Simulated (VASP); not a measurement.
# Si (C2/c) in VASP: notebook, part 2 of 2

VASP 6.6.1. The steps go on from the part before.

**3. Single point, PBE (shear of c along a, cell held: +9.0 %, then relaxed in part)**

File INCAR:

```
SYSTEM = Si
ALGO     = Normal         ! electronic algorithm
EDIFF    = 1E-6           ! SCF threshold, eV
ENCUT    = 520            ! plane-wave cutoff, eV
GGA      = PE             ! functional
ISIF     = 2              ! what is computed and relaxed
ISMEAR   = 0              ! smearing method
LASPH    = .TRUE.         ! aspherical terms in the spheres
LCHARG   = .TRUE.         ! write CHGCAR
LELF     = .TRUE.         ! ELF
LREAL    = .FALSE.        ! projectors in reciprocal space
LVHAR    = .TRUE.       
LWAVE    = .FALSE.        ! write WAVECAR
NBANDS   = 16             ! bands
NELM     = 80             ! most SCF steps
PREC     = Accurate       ! precision mode
SIGMA    = 0.02           ! smearing width, eV
```

File KPOINTS:

```
k-points
0
G
  12 12 6
  0 0 0
```

File POSCAR:

```
Si
1.0
    3.8512806327      0.0000000000      0.0000000000
   -1.9256403163      3.3353068650      0.0000000000
    0.5728520453      0.0000000000      6.3650227251
Si
4
Direct
    0.3279310841      0.6672368088      0.0634823143
    0.6606942753      0.3327631912      0.5634823143
    0.3393057247      0.6672368088      0.4365176857
    0.6720689159      0.3327631912      0.9365176857
```

Potentials or basis: VASP PAW PBE potentials, release 64 (Si).

The run is started by

```console
$ cat potpaw_PBE.64/Si/POTCAR > POTCAR
$ mpirun -np 1 vasp_std > vasp.out
```

OUTCAR:

```text
SYSTEM = Si
   EDIFF = 1E-6
   ENCUT = 520
   GGA = PE
   ISIF = 2
   ISMEAR = 0
   LASPH = .TRUE.
   LREAL = .FALSE.
   NELM = 80
   PREC = Accurate

 ion  position               nearest neighbor table
   1  0.328  0.667  0.063-   4 2.34   4 2.36   3 2.39   4 2.39
   2  0.661  0.333  0.563-   3 2.34   3 2.36   4 2.39   3 2.39
   3  0.339  0.667  0.437-   2 2.34   2 2.36   1 2.39   2 2.39
   4  0.672  0.333  0.937-   1 2.34   1 2.36   2 2.39   1 2.39

  LATTYP: Found a base centered monoclinic cell.
 ALAT       =     3.8512806327
 B/A-ratio  =     1.7320508076
 C/A-ratio  =     1.6593828614
 COS(beta)  =    -0.0896376995

  Lattice vectors:

 A1 = (  -1.9256403163,   3.3353068650,   0.0000000000)
 A2 = (  -1.9256403164,  -3.3353068650,   0.0000000000)
 A3 = (   0.5728520453,   0.0000000000,   6.3650227251)

Analysis of symmetry for initial positions (statically):
=====================================================================
 Subroutine PRICEL returns:
 Original cell was already a primitive cell.

 Routine SETGRP: Setting up the symmetry group for a
 base centered monoclinic supercell.

 Subroutine GETGRP returns: Found  4 space group operations
 (whereof  2 operations were pure point group operations)
 out of a pool of  4 trial point group operations.

The static configuration has the point symmetry S_2 .
 The point group associated with its full space group is C_2h.

Analysis of symmetry for dynamics (positions and initial velocities):
=====================================================================
 Subroutine PRICEL returns:
[... 123 lines left out ...]
   TEBEG  =    0.0;   TEEND  =   0.0 temperature during run
   PSTRESS=    0.0 pullay stress
   NELECT =      16.0000    total number of electrons
   NUPDOWN=      -1.0000    fix difference up-down
   EMIN   =  10.00;   EMAX   =-10.00  energy-range for DOS
   EFERMI =   0.00;   METHOD = LEGACY
   ISMEAR =     0;   SIGMA  =   0.02  broadening in eV -4-tet -1-fermi 0-gaus
   EFERMI_NEDOS =   21; number of points for ismear=-14 and -15
   IALGO  =     38    algorithm
   IMIX   =      4    mixing-type and parameters
     AMIX     =   0.40;   BMIX     =  1.00
     AMIX_MAG =   1.60;   BMIX_MAG =  1.00
  volume/ion in A,a.u.               =      20.44       137.94
  Fermi-wavevector in a.u.,A,eV,Ry     =   0.950461  1.796112 12.291190  0.903377
  Thomas-Fermi vector in A             =   2.078840
   LORBIT       =      0    0 simple, 1 ext, 2 COOP (PROOUT), +10 PAW based schemes
   GGA     = PE    functional components
   LHFCALC =     F    Hartree Fock is set to
   AEXX    =    0.0000 exact exchange contribution
   IVDW    =     0    specifies the selected vdW correction
   LEPSILON=     F    determine dielectric tensor
   LRPA    =     F    only Hartree local field effects (RPA)
 non-spin polarized calculation
 Gauss-broadening in eV      SIGMA  =   0.02
  energy-cutoff  :      520.00
  volume of cell :       81.76
 maximum number of plane-waves:      2219
 NGX is ok and might be reduce to    30
   NGX = 15   NGY = 15   NGZ = 23

 number of electron      16.0000000 magnetization

 Free energy of the ion-electron system (eV)
  ---------------------------------------------------
  ext. energy  EPLUGINS =         0.00000000
  ---------------------------------------------------
  free energy    TOTEN  =       -21.55468102 eV

  energy without entropy =      -21.55468102  energy(sigma->0) =      -21.55468102

 E-fermi :   6.1866     XC(G=0):  -9.3323

 val. band max:        6.1076508422   @ k =   0.0000   0.0000   0.0000
 cond. band min:       6.3016835597   @ k =  -0.4167   0.0000   0.3333
 fundamental gap:      0.1940327174
 Fermi energy:         6.1866317542

 k-point     1 :       0.0000    0.0000    0.0000
  band No.  band energies     occupation
      1      -6.2041      2.00000
      2      -3.9577      2.00000
      3      -1.2555      2.00000
      4       4.3867      2.00000
      5       4.4282      2.00000
      6       5.3154      2.00000
[... 433 lines left out ...]
      3      -1.4842      2.00000
      4      -0.1396      2.00000
      5       1.2873      2.00000
      6       2.0793      2.00000
[... 8 lines left out ...]
     15      12.4321      0.00000
     16      13.4194      0.00000

 [... further k-points ...]
[... 5 lines left out ...]
  --------------------------------------------------------------------------------------
  -------------------------------------------------------------------------------------
  Total       -0.3173732      0.0100235     -0.1124964      0.0000000      0.0000000     -2.2118890
  in kB       -6.2192775      0.1964211     -2.2044911      0.0000000      0.0000000    -43.3443987
  external PRESSURE =      -2.7424492 kB  Pullay stress =       0.0000000 kB

 VOLUME and BASIS-vectors are now :
 -----------------------------------------------------------------------------
  energy-cutoff  :      520.00
  volume of cell :       81.76
      direct lattice vectors                 reciprocal lattice vectors
     3.851280633  0.000000000  0.000000000     0.259653891  0.149911244 -0.023368850
    -1.925640316  3.335306865  0.000000000     0.000000000  0.299822487  0.000000000
     0.572852045  0.000000000  6.365022725     0.000000000  0.000000000  0.157108630

 POSITION                                       TOTAL-FORCE (eV/Angst)
 -----------------------------------------------------------------------------------
      0.01446      2.22544      0.40407         0.001875      0.000393     -0.000837
      2.22653      1.10987      3.58658         0.001875     -0.000393     -0.000837
      0.27196      2.22544      2.77844        -0.001875      0.000393      0.000837
      2.48403      1.10987      5.96096        -0.001875     -0.000393      0.000837
 -----------------------------------------------------------------------------------
    total drift:                               -0.000000      0.000000     -0.000000

  FREE ENERGIE OF THE ION-ELECTRON SYSTEM (eV)
  ---------------------------------------------------
  free  energy   TOTEN  =       -21.5546810166 eV

  energy  without entropy=      -21.5546810166  energy(sigma->0) =      -21.55468102
```

OSZICAR:

```text
N       E                     dE             d eps       ncg     rms          rms(c)
DAV:   1     0.258361342511E+02    0.25836E+02   -0.59433E+03  7744   0.818E+02
DAV:   2    -0.200263470349E+02   -0.45862E+02   -0.41461E+02 10520   0.120E+02
DAV:   3    -0.218806015148E+02   -0.18543E+01   -0.18376E+01 10496   0.226E+01
DAV:   4    -0.219024010431E+02   -0.21800E-01   -0.21795E-01  9760   0.315E+00
DAV:   5    -0.219027887213E+02   -0.38768E-03   -0.38764E-03 10544   0.398E-01    0.669E+00
DAV:   6    -0.216616412709E+02    0.24115E+00   -0.99676E-02  9480   0.152E+00    0.406E+00
DAV:   7    -0.215519801062E+02    0.10966E+00   -0.20964E-01  9872   0.227E+00    0.250E-01
DAV:   8    -0.215541038924E+02   -0.21238E-02   -0.16535E-02  9472   0.685E-01    0.133E-01
DAV:   9    -0.215545186311E+02   -0.41474E-03   -0.66924E-04 10880   0.151E-01    0.891E-02
DAV:  10    -0.215546650569E+02   -0.14643E-03   -0.16733E-04  9000   0.640E-02    0.231E-02
DAV:  11    -0.215546782010E+02   -0.13144E-04   -0.18285E-05 10672   0.231E-02    0.157E-02
DAV:  12    -0.215546809728E+02   -0.27719E-05   -0.31047E-06  8888   0.991E-03    0.388E-03
DAV:  13    -0.215546810166E+02   -0.43777E-07   -0.48847E-07  7640   0.373E-03
   1 F= -.21554681E+02 E0= -.21554681E+02  d E =-.220362E-11
```

Run time: 3.1 min. Hardware: 1 thread of Intel Xeon Platinum 8488C (Sapphire Rapids), shared host; peak memory 0.35 GiB.

What came out:

```
Free energy            : -21.5547 eV
Pressure               : -0.3 GPa
Band gap on the k mesh : 0.19 eV, indirect (least direct gap 0.80 eV)
```

Forces on the atoms (eV/Å):
```
Si   0.002  0.000 -0.001
Si   0.002  0.000 -0.001
Si  -0.002  0.000  0.001
Si  -0.002  0.000  0.001
```

Levels at points of the mesh, in eV from the valence-band top:
```csv
k point,band 4,band 5,band 6,band 7,band 8,band 9,band 10,band 11,band 12,band 13
"(0.00, 0.00, 0.00)",-1.72,-1.68,-0.79,-0.26,0.00,0.80,1.63,1.79,2.19,2.99
"(0.50, 0.00, 0.00)",-6.22,-4.72,-3.23,-3.12,-1.65,0.22,1.92,2.67,3.07,3.83
"(0.00, 0.50, 0.00)",-6.18,-4.81,-3.19,-3.18,-1.67,0.26,1.62,2.87,3.42,4.17
"(0.00, 0.00, 0.50)",-4.43,-1.25,-1.25,-1.03,-1.03,1.59,1.59,2.69,2.69,2.79
"(0.50, 0.00, 0.50)",-7.37,-3.05,-2.66,-2.57,-2.28,0.46,0.73,1.21,1.98,5.22
"(0.00, 0.50, 0.50)",-7.42,-2.76,-2.76,-2.48,-2.48,0.66,0.66,1.49,1.49,5.01
```

Caveat: the cell differs from its parent crystal (shear of c along a, cell held: +9.0 %, then relaxed in part). A k mesh can miss the band edges.
